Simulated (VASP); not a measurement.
# GaNi (Pm-3m) in VASP: notebook, part 3 of 8

VASP 6.6.1.

## Step 28: Equation of state, PBE, collinear spin, ferromagnetic start, 11.66 Å³/atom

Contents of INCAR:

```
PREC = Accurate
ENCUT = 280
EDIFF = 1E-6
ISMEAR = 1
SIGMA = 0.15
LREAL = F
LASPH = T
NELM = 100
ALGO = Normal
ISIF = 2
LWAVE = F
LCHARG = F
ISPIN = 2
MAGMOM = 0 1
LORBIT = 11
LMAXMIX = 4
GGA = PE
ADDGRID = F
```

Contents of KPOINTS:

```
regular mesh
0
Gamma
  5 5 5
```

Contents of POSCAR:

```
GaNi
1.0
    2.8568464916      0.0000000000      0.0000000000
    0.0000000000      2.8568464916      0.0000000000
    0.0000000000      0.0000000000      2.8568464916
Ga Ni
1 1
Direct
    0.0000000000      0.0000000000      0.0000000000
    0.5000000000      0.5000000000      0.5000000000
```

Command:

```console
$ cat potpaw_PBE.64/Ga/POTCAR potpaw_PBE.64/Ni/POTCAR > POTCAR
$ mpirun -np 1 vasp_std > vasp.out
```

Wall time 9.7 s (1 thread of AMD EPYC 7R43 (Zen 3), shared host); peak memory 0.08 GiB.

The run converged, but some of its settings lie outside the range that counts as converged, so its numbers aren't taken as properties of the crystal.

Results:

| Item | Value |
| --- | --- |
| Free energy | -9.0738 eV |
| Band gap on the k mesh | none (metal or under the smearing width) |
| Net moment | 0.00 μB per cell |
| Valence electrons inside the program's atomic spheres | Ga 2.68; Ni 9.45 |

Caveat: the k mesh is coarse (spacing up to 0.44 Å⁻¹), so the values aren't converged; the cutoff is under 1.25 times the usual one of these potentials, so pressure, stress and relaxed cells hold a basis-set (Pulay) error.

## Step 29: Equation of state, PBE, collinear spin, ferromagnetic start, 12.38 Å³/atom

INCAR is that of step 28.

KPOINTS is that of step 28.

Contents of POSCAR:

```
GaNi
1.0
    2.9145761159      0.0000000000      0.0000000000
    0.0000000000      2.9145761159      0.0000000000
    0.0000000000      0.0000000000      2.9145761159
Ga Ni
1 1
Direct
    0.0000000000      0.0000000000      0.0000000000
    0.5000000000      0.5000000000      0.5000000000
```

Command:

```console
$ cat potpaw_PBE.64/Ga/POTCAR potpaw_PBE.64/Ni/POTCAR > POTCAR
$ mpirun -np 1 vasp_std > vasp.out
```

Run time: 10 s. Hardware: 1 thread of AMD EPYC 7R43 (Zen 3), shared host; peak memory 0.08 GiB.

These settings aren't checked as converged: the numbers below hold their error.

What came out:

```
Free energy                                           : -9.1318 eV
Band gap on the k mesh                                : none (metal or under the smearing width)
Net moment                                            : 0.00 μB per cell
Valence electrons inside the program's atomic spheres : Ga 2.53; Ni 9.35
```

Caveat: the k mesh is coarse (spacing up to 0.43 Å⁻¹), so the values aren't converged; the cutoff is under 1.25 times the usual one of these potentials, so pressure, stress and relaxed cells hold a basis-set (Pulay) error.

## Step 30: Equation of state, PBE, collinear spin, ferromagnetic start, 11.66 Å³/atom

INCAR, as its differences from that of step 29:

```diff
@@ -1,3 +1,3 @@
 PREC = Accurate
-ENCUT = 280
+ENCUT = 340
 EDIFF = 1E-6
```

KPOINTS is that of step 29.

Contents of POSCAR:

```
GaNi
1.0
    2.8568464916      0.0000000000      0.0000000000
    0.0000000000      2.8568464916      0.0000000000
    0.0000000000      0.0000000000      2.8568464916
Ga Ni
1 1
Direct
    0.0000000000      0.0000000000      0.0000000000
    0.5000000000      0.5000000000      0.5000000000
```

Potentials or basis: VASP PAW PBE potentials, release 64 (Ga, Ni).

Command:

```console
$ cat potpaw_PBE.64/Ga/POTCAR potpaw_PBE.64/Ni/POTCAR > POTCAR
$ mpirun -np 1 vasp_std > vasp.out
```

Wall time 12 s (1 thread of AMD EPYC 7R43 (Zen 3), shared host); peak memory 0.09 GiB.

These settings aren't checked as converged: the numbers below hold their error.

What came out:

| Property | Result |
| --- | --- |
| Free energy | -9.0755 eV |
| Pressure | 12.1 GPa |
| Band gap on the k mesh | none (metal or under the smearing width) |
| Net moment | 0.00 μB per cell |
| Valence electrons inside the program's atomic spheres | Ga 2.68; Ni 9.45 |

Caveat: the k mesh is coarse (spacing up to 0.44 Å⁻¹), so the values aren't converged.

## Step 31: Equation of state, PBE, collinear spin, ferromagnetic start, 12.38 Å³/atom

INCAR is that of step 30.

KPOINTS is that of step 30.

Contents of POSCAR:

```
GaNi
1.0
    2.9145761159      0.0000000000      0.0000000000
    0.0000000000      2.9145761159      0.0000000000
    0.0000000000      0.0000000000      2.9145761159
Ga Ni
1 1
Direct
    0.0000000000      0.0000000000      0.0000000000
    0.5000000000      0.5000000000      0.5000000000
```

Command:

```console
$ cat potpaw_PBE.64/Ga/POTCAR potpaw_PBE.64/Ni/POTCAR > POTCAR
$ mpirun -np 1 vasp_std > vasp.out
```

It took 9.7 s on 1 thread of AMD EPYC 7R43 (Zen 3), shared host; peak memory 0.09 GiB.

The run converged, but some of its settings lie outside the range that counts as converged, so its numbers aren't taken as properties of the crystal.

Results:

* Free energy: -9.1330 eV
* Pressure: 1.1 GPa
* Band gap on the k mesh: none (metal or under the smearing width)
* Net moment: 0.00 μB per cell
* Valence electrons inside the program's atomic spheres: Ga 2.53; Ni 9.35

Caveat: the k mesh is coarse (spacing up to 0.43 Å⁻¹), so the values aren't converged.

## Step 32: Equation of state, PBE, collinear spin, ferromagnetic start, 11.66 Å³/atom

INCAR, as its differences from that of step 31:

```diff
@@ -1,3 +1,3 @@
 PREC = Accurate
-ENCUT = 340
+ENCUT = 400
 EDIFF = 1E-6
```

KPOINTS is that of step 31.

Contents of POSCAR:

```
GaNi
1.0
    2.8568464916      0.0000000000      0.0000000000
    0.0000000000      2.8568464916      0.0000000000
    0.0000000000      0.0000000000      2.8568464916
Ga Ni
1 1
Direct
    0.0000000000      0.0000000000      0.0000000000
    0.5000000000      0.5000000000      0.5000000000
```

Command:

```console
$ cat potpaw_PBE.64/Ga/POTCAR potpaw_PBE.64/Ni/POTCAR > POTCAR
$ mpirun -np 1 vasp_std > vasp.out
```

It took 14 s on 1 thread of AMD EPYC 7R43 (Zen 3), shared host; peak memory 0.09 GiB.

These settings aren't checked as converged: the numbers below hold their error.

What came out:

```
Free energy                                           : -9.0703 eV
Pressure                                              : 12.0 GPa
Band gap on the k mesh                                : none (metal or under the smearing width)
Net moment                                            : 0.00 μB per cell
Valence electrons inside the program's atomic spheres : Ga 2.67; Ni 9.46
```

Caveat: the k mesh is coarse (spacing up to 0.44 Å⁻¹), so the values aren't converged.

## Step 33: Equation of state, PBE, collinear spin, ferromagnetic start, 12.38 Å³/atom

INCAR is that of step 32.

KPOINTS is that of step 32.

Contents of POSCAR:

```
GaNi
1.0
    2.9145761159      0.0000000000      0.0000000000
    0.0000000000      2.9145761159      0.0000000000
    0.0000000000      0.0000000000      2.9145761159
Ga Ni
1 1
Direct
    0.0000000000      0.0000000000      0.0000000000
    0.5000000000      0.5000000000      0.5000000000
```

Potentials or basis: VASP PAW PBE potentials, release 64 (Ga, Ni).

Command:

```console
$ cat potpaw_PBE.64/Ga/POTCAR potpaw_PBE.64/Ni/POTCAR > POTCAR
$ mpirun -np 1 vasp_std > vasp.out
```

Run time: 11 s. Hardware: 1 thread of AMD EPYC 7R43 (Zen 3), shared host; peak memory 0.09 GiB.

The run converged, but some of its settings lie outside the range that counts as converged, so its numbers aren't taken as properties of the crystal.

Results:

| Property | Result |
| --- | --- |
| Free energy | -9.1281 eV |
| Pressure | 1.0 GPa |
| Band gap on the k mesh | none (metal or under the smearing width) |
| Net moment | 0.00 μB per cell |
| Valence electrons inside the program's atomic spheres | Ga 2.53; Ni 9.35 |

Caveat: the k mesh is coarse (spacing up to 0.43 Å⁻¹), so the values aren't converged.

## Step 34: Equation of state, PBE, collinear spin, ferromagnetic start, 11.66 Å³/atom

INCAR, as its differences from that of step 33:

```diff
@@ -1,3 +1,3 @@
 PREC = Accurate
-ENCUT = 400
+ENCUT = 280
 EDIFF = 1E-6
```

Contents of KPOINTS:

```
regular mesh
0
Gamma
  6 6 6
```

Contents of POSCAR:

```
GaNi
1.0
    2.8568464916      0.0000000000      0.0000000000
    0.0000000000      2.8568464916      0.0000000000
    0.0000000000      0.0000000000      2.8568464916
Ga Ni
1 1
Direct
    0.0000000000      0.0000000000      0.0000000000
    0.5000000000      0.5000000000      0.5000000000
```

Command:

```console
$ cat potpaw_PBE.64/Ga/POTCAR potpaw_PBE.64/Ni/POTCAR > POTCAR
$ mpirun -np 1 vasp_std > vasp.out
```

It took 12 s on 1 thread of AMD EPYC 7R43 (Zen 3), shared host; peak memory 0.08 GiB.

These settings aren't checked as converged: the numbers below hold their error.

What came out:

* Free energy: -9.0813 eV
* Band gap on the k mesh: none (metal or under the smearing width)
* Net moment: 0.00 μB per cell
* Valence electrons inside the program's atomic spheres: Ga 2.68; Ni 9.44

Caveat: the k mesh is coarse (spacing up to 0.37 Å⁻¹), so the values aren't converged; the cutoff is under 1.25 times the usual one of these potentials, so pressure, stress and relaxed cells hold a basis-set (Pulay) error.

## Step 35: Equation of state, PBE, collinear spin, ferromagnetic start, 12.38 Å³/atom

INCAR is that of step 34.

KPOINTS is that of step 34.

Contents of POSCAR:

```
GaNi
1.0
    2.9145761159      0.0000000000      0.0000000000
    0.0000000000      2.9145761159      0.0000000000
    0.0000000000      0.0000000000      2.9145761159
Ga Ni
1 1
Direct
    0.0000000000      0.0000000000      0.0000000000
    0.5000000000      0.5000000000      0.5000000000
```

Command:

```console
$ cat potpaw_PBE.64/Ga/POTCAR potpaw_PBE.64/Ni/POTCAR > POTCAR
$ mpirun -np 1 vasp_std > vasp.out
```

Run time: 10 s. Hardware: 1 thread of AMD EPYC 7R43 (Zen 3), shared host; peak memory 0.08 GiB.

The run converged, but some of its settings lie outside the range that counts as converged, so its numbers aren't taken as properties of the crystal.

Results:

```yaml
Free_energy: -9.1343 eV
Band_gap_on_the_k_mesh: none (metal or under the smearing width)
Net_moment: 0.00 μB per cell
Valence_electrons_inside_the_program's_atomic_spheres: Ga 2.54; Ni 9.34
```

Caveat: the cutoff is under 1.25 times the usual one of these potentials, so pressure, stress and relaxed cells hold a basis-set (Pulay) error.

## Step 36: Equation of state, PBE, collinear spin, ferromagnetic start, 11.66 Å³/atom

INCAR, as its differences from that of step 35:

```diff
@@ -1,3 +1,3 @@
 PREC = Accurate
-ENCUT = 280
+ENCUT = 460
 EDIFF = 1E-6
```

Contents of KPOINTS:

```
regular mesh
0
Gamma
  5 5 5
```

Contents of POSCAR:

```
GaNi
1.0
    2.8568464916      0.0000000000      0.0000000000
    0.0000000000      2.8568464916      0.0000000000
    0.0000000000      0.0000000000      2.8568464916
Ga Ni
1 1
Direct
    0.0000000000      0.0000000000      0.0000000000
    0.5000000000      0.5000000000      0.5000000000
```

Potentials or basis: VASP PAW PBE potentials, release 64 (Ga, Ni).

Command:

```console
$ cat potpaw_PBE.64/Ga/POTCAR potpaw_PBE.64/Ni/POTCAR > POTCAR
$ mpirun -np 1 vasp_std > vasp.out
```

Run time: 13 s. Hardware: 1 thread of AMD EPYC 7R43 (Zen 3), shared host; peak memory 0.09 GiB.

These settings aren't checked as converged: the numbers below hold their error.

Results:

```yaml
Free_energy: -9.0697 eV
Pressure: 12.2 GPa
Band_gap_on_the_k_mesh: none (metal or under the smearing width)
Net_moment: 0.00 μB per cell
Valence_electrons_inside_the_program's_atomic_spheres: Ga 2.67; Ni 9.46
```

Caveat: the k mesh is coarse (spacing up to 0.44 Å⁻¹), so the values aren't converged.

## Step 37: Equation of state, PBE, collinear spin, ferromagnetic start, 12.38 Å³/atom

INCAR is that of step 36.

KPOINTS is that of step 36.

Contents of POSCAR:

```
GaNi
1.0
    2.9145761159      0.0000000000      0.0000000000
    0.0000000000      2.9145761159      0.0000000000
    0.0000000000      0.0000000000      2.9145761159
Ga Ni
1 1
Direct
    0.0000000000      0.0000000000      0.0000000000
    0.5000000000      0.5000000000      0.5000000000
```

Command:

```console
$ cat potpaw_PBE.64/Ga/POTCAR potpaw_PBE.64/Ni/POTCAR > POTCAR
$ mpirun -np 1 vasp_std > vasp.out
```

It took 12 s on 1 thread of AMD EPYC 7R43 (Zen 3), shared host; peak memory 0.1 GiB.

These settings aren't checked as converged: the numbers below hold their error.

Results:

| Property | Result |
| --- | --- |
| Free energy | -9.1277 eV |
| Pressure | 1.2 GPa |
| Band gap on the k mesh | none (metal or under the smearing width) |
| Net moment | 0.00 μB per cell |
| Valence electrons inside the program's atomic spheres | Ga 2.53; Ni 9.36 |

Caveat: the k mesh is coarse (spacing up to 0.43 Å⁻¹), so the values aren't converged.

## Step 38: Equation of state, PBE, collinear spin, ferromagnetic start, 11.66 Å³/atom

INCAR, as its differences from that of step 37:

```diff
@@ -4,3 +4,3 @@
 ISMEAR = 1
-SIGMA = 0.15
+SIGMA = 0.4
 LREAL = F
```

KPOINTS is that of step 37.

Contents of POSCAR:

```
GaNi
1.0
    2.8568464916      0.0000000000      0.0000000000
    0.0000000000      2.8568464916      0.0000000000
    0.0000000000      0.0000000000      2.8568464916
Ga Ni
1 1
Direct
    0.0000000000      0.0000000000      0.0000000000
    0.5000000000      0.5000000000      0.5000000000
```

Command:

```console
$ cat potpaw_PBE.64/Ga/POTCAR potpaw_PBE.64/Ni/POTCAR > POTCAR
$ mpirun -np 1 vasp_std > vasp.out
```

Run time: 12 s. Hardware: 1 thread of AMD EPYC 7R43 (Zen 3), shared host; peak memory 0.09 GiB.

These settings aren't checked as converged: the numbers below hold their error.

Results:

* Free energy: -9.0790 eV
* Pressure: 12.0 GPa
* Band gap on the k mesh: none (metal or under the smearing width)
* Net moment: 0.00 μB per cell
* Valence electrons inside the program's atomic spheres: Ga 2.68; Ni 9.46

Caveat: the k mesh is coarse (spacing up to 0.44 Å⁻¹), so the values aren't converged.

## Step 39: Equation of state, PBE, collinear spin, ferromagnetic start, 12.38 Å³/atom

INCAR is that of step 38.

KPOINTS is that of step 38.

Contents of POSCAR:

```
GaNi
1.0
    2.9145761159      0.0000000000      0.0000000000
    0.0000000000      2.9145761159      0.0000000000
    0.0000000000      0.0000000000      2.9145761159
Ga Ni
1 1
Direct
    0.0000000000      0.0000000000      0.0000000000
    0.5000000000      0.5000000000      0.5000000000
```

Potentials or basis: VASP PAW PBE potentials, release 64 (Ga, Ni).

Command:

```console
$ cat potpaw_PBE.64/Ga/POTCAR potpaw_PBE.64/Ni/POTCAR > POTCAR
$ mpirun -np 1 vasp_std > vasp.out
```

Run time: 11 s. Hardware: 1 thread of AMD EPYC 7R43 (Zen 3), shared host; peak memory 0.09 GiB.

The run converged, but some of its settings lie outside the range that counts as converged, so its numbers aren't taken as properties of the crystal.

Results:

```
Free energy                                           : -9.1347 eV
Pressure                                              : 1.0 GPa
Band gap on the k mesh                                : none (metal or under the smearing width)
Net moment                                            : 0.00 μB per cell
Valence electrons inside the program's atomic spheres : Ga 2.53; Ni 9.35
```

Caveat: the k mesh is coarse (spacing up to 0.43 Å⁻¹), so the values aren't converged.

## Step 40: Equation of state, PBE, collinear spin, ferromagnetic start, 11.66 Å³/atom

INCAR, as its differences from that of step 39:

```diff
@@ -4,3 +4,3 @@
 ISMEAR = 1
-SIGMA = 0.4
+SIGMA = 0.2
 LREAL = F
```

KPOINTS is that of step 39.

Contents of POSCAR:

```
GaNi
1.0
    2.8568464916      0.0000000000      0.0000000000
    0.0000000000      2.8568464916      0.0000000000
    0.0000000000      0.0000000000      2.8568464916
Ga Ni
1 1
Direct
    0.0000000000      0.0000000000      0.0000000000
    0.5000000000      0.5000000000      0.5000000000
```

Command:

```console
$ cat potpaw_PBE.64/Ga/POTCAR potpaw_PBE.64/Ni/POTCAR > POTCAR
$ mpirun -np 1 vasp_std > vasp.out
```

Run time: 13 s. Hardware: 1 thread of AMD EPYC 7R43 (Zen 3), shared host; peak memory 0.09 GiB.

These settings aren't checked as converged: the numbers below hold their error.

Results:

```yaml
Free_energy: -9.0702 eV
Pressure: 12.2 GPa
Band_gap_on_the_k_mesh: none (metal or under the smearing width)
Net_moment: 0.00 μB per cell
Valence_electrons_inside_the_program's_atomic_spheres: Ga 2.68; Ni 9.46
```

Caveat: the k mesh is coarse (spacing up to 0.44 Å⁻¹), so the values aren't converged.

## Step 41: Equation of state, PBE, collinear spin, ferromagnetic start, 12.38 Å³/atom

INCAR is that of step 40.

KPOINTS is that of step 40.

Contents of POSCAR:

```
GaNi
1.0
    2.9145761159      0.0000000000      0.0000000000
    0.0000000000      2.9145761159      0.0000000000
    0.0000000000      0.0000000000      2.9145761159
Ga Ni
1 1
Direct
    0.0000000000      0.0000000000      0.0000000000
    0.5000000000      0.5000000000      0.5000000000
```

Command:

```console
$ cat potpaw_PBE.64/Ga/POTCAR potpaw_PBE.64/Ni/POTCAR > POTCAR
$ mpirun -np 1 vasp_std > vasp.out
```

Wall time 14 s (1 thread of AMD EPYC 7R43 (Zen 3), shared host); peak memory 0.09 GiB.

The run converged, but some of its settings lie outside the range that counts as converged, so its numbers aren't taken as properties of the crystal.

What came out:

```yaml
Free_energy: -9.1277 eV
Pressure: 1.2 GPa
Band_gap_on_the_k_mesh: none (metal or under the smearing width)
Net_moment: 0.00 μB per cell
Valence_electrons_inside_the_program's_atomic_spheres: Ga 2.53; Ni 9.36
```

Caveat: the k mesh is coarse (spacing up to 0.43 Å⁻¹), so the values aren't converged.

## Step 42: Equation of state, PBE, collinear spin, ferromagnetic start, 11.66 Å³/atom

INCAR, as its differences from that of step 41:

```diff
@@ -4,3 +4,3 @@
 ISMEAR = 1
-SIGMA = 0.2
+SIGMA = 0.1
 LREAL = F
```

KPOINTS is that of step 41.

Contents of POSCAR:

```
GaNi
1.0
    2.8568464916      0.0000000000      0.0000000000
    0.0000000000      2.8568464916      0.0000000000
    0.0000000000      0.0000000000      2.8568464916
Ga Ni
1 1
Direct
    0.0000000000      0.0000000000      0.0000000000
    0.5000000000      0.5000000000      0.5000000000
```

Potentials or basis: VASP PAW PBE potentials, release 64 (Ga, Ni).

Command:

```console
$ cat potpaw_PBE.64/Ga/POTCAR potpaw_PBE.64/Ni/POTCAR > POTCAR
$ mpirun -np 1 vasp_std > vasp.out
```

Run time: 12 s. Hardware: 1 thread of AMD EPYC 7R43 (Zen 3), shared host; peak memory 0.09 GiB.

The run converged, but some of its settings lie outside the range that counts as converged, so its numbers aren't taken as properties of the crystal.

What came out:

| Property | Result |
| --- | --- |
| Free energy | -9.0700 eV |
| Pressure | 12.2 GPa |
| Band gap on the k mesh | none (metal or under the smearing width) |
| Net moment | 0.00 μB per cell |
| Valence electrons inside the program's atomic spheres | Ga 2.68; Ni 9.46 |

Caveat: the k mesh is coarse (spacing up to 0.44 Å⁻¹), so the values aren't converged.

## Step 43: Equation of state, PBE, collinear spin, ferromagnetic start, 12.38 Å³/atom

INCAR is that of step 42.

KPOINTS is that of step 42.

Contents of POSCAR:

```
GaNi
1.0
    2.9145761159      0.0000000000      0.0000000000
    0.0000000000      2.9145761159      0.0000000000
    0.0000000000      0.0000000000      2.9145761159
Ga Ni
1 1
Direct
    0.0000000000      0.0000000000      0.0000000000
    0.5000000000      0.5000000000      0.5000000000
```

Command:

```console
$ cat potpaw_PBE.64/Ga/POTCAR potpaw_PBE.64/Ni/POTCAR > POTCAR
$ mpirun -np 1 vasp_std > vasp.out
```

Wall time 16 s (1 thread of AMD EPYC 7R43 (Zen 3), shared host); peak memory 0.09 GiB.

The run converged, but some of its settings lie outside the range that counts as converged, so its numbers aren't taken as properties of the crystal.

Results:

| Item | Value |
| --- | --- |
| Free energy | -9.1278 eV |
| Pressure | 1.3 GPa |
| Band gap on the k mesh | none (metal or under the smearing width) |
| Net moment | -0.01 μB per cell |
| Valence electrons inside the program's atomic spheres | Ga 2.53; Ni 9.36 |

Caveat: the k mesh is coarse (spacing up to 0.43 Å⁻¹), so the values aren't converged.

## Step 44: Equation of state, PBE, collinear spin, ferromagnetic start, 11.66 Å³/atom

INCAR, as its differences from that of step 43:

```diff
@@ -4,3 +4,3 @@
 ISMEAR = 1
-SIGMA = 0.1
+SIGMA = 0.05
 LREAL = F
```

KPOINTS is that of step 43.

Contents of POSCAR:

```
GaNi
1.0
    2.8568464916      0.0000000000      0.0000000000
    0.0000000000      2.8568464916      0.0000000000
    0.0000000000      0.0000000000      2.8568464916
Ga Ni
1 1
Direct
    0.0000000000      0.0000000000      0.0000000000
    0.5000000000      0.5000000000      0.5000000000
```

Command:

```console
$ cat potpaw_PBE.64/Ga/POTCAR potpaw_PBE.64/Ni/POTCAR > POTCAR
$ mpirun -np 1 vasp_std > vasp.out
```

It took 12 s on 1 thread of AMD EPYC 7R43 (Zen 3), shared host; peak memory 0.09 GiB.

These settings aren't checked as converged: the numbers below hold their error.

Results:

```yaml
Free_energy: -9.0694 eV
Pressure: 12.2 GPa
Band_gap_on_the_k_mesh: none (metal or under the smearing width)
Net_moment: -0.06 μB per cell
Site_moments: Ga -0.01; Ni -0.05 μB
Valence_electrons_inside_the_program's_atomic_spheres: Ga 2.68; Ni 9.46
```

Caveat: the k mesh is coarse (spacing up to 0.44 Å⁻¹), so the values aren't converged.

(Continued in part 4 of 8.)
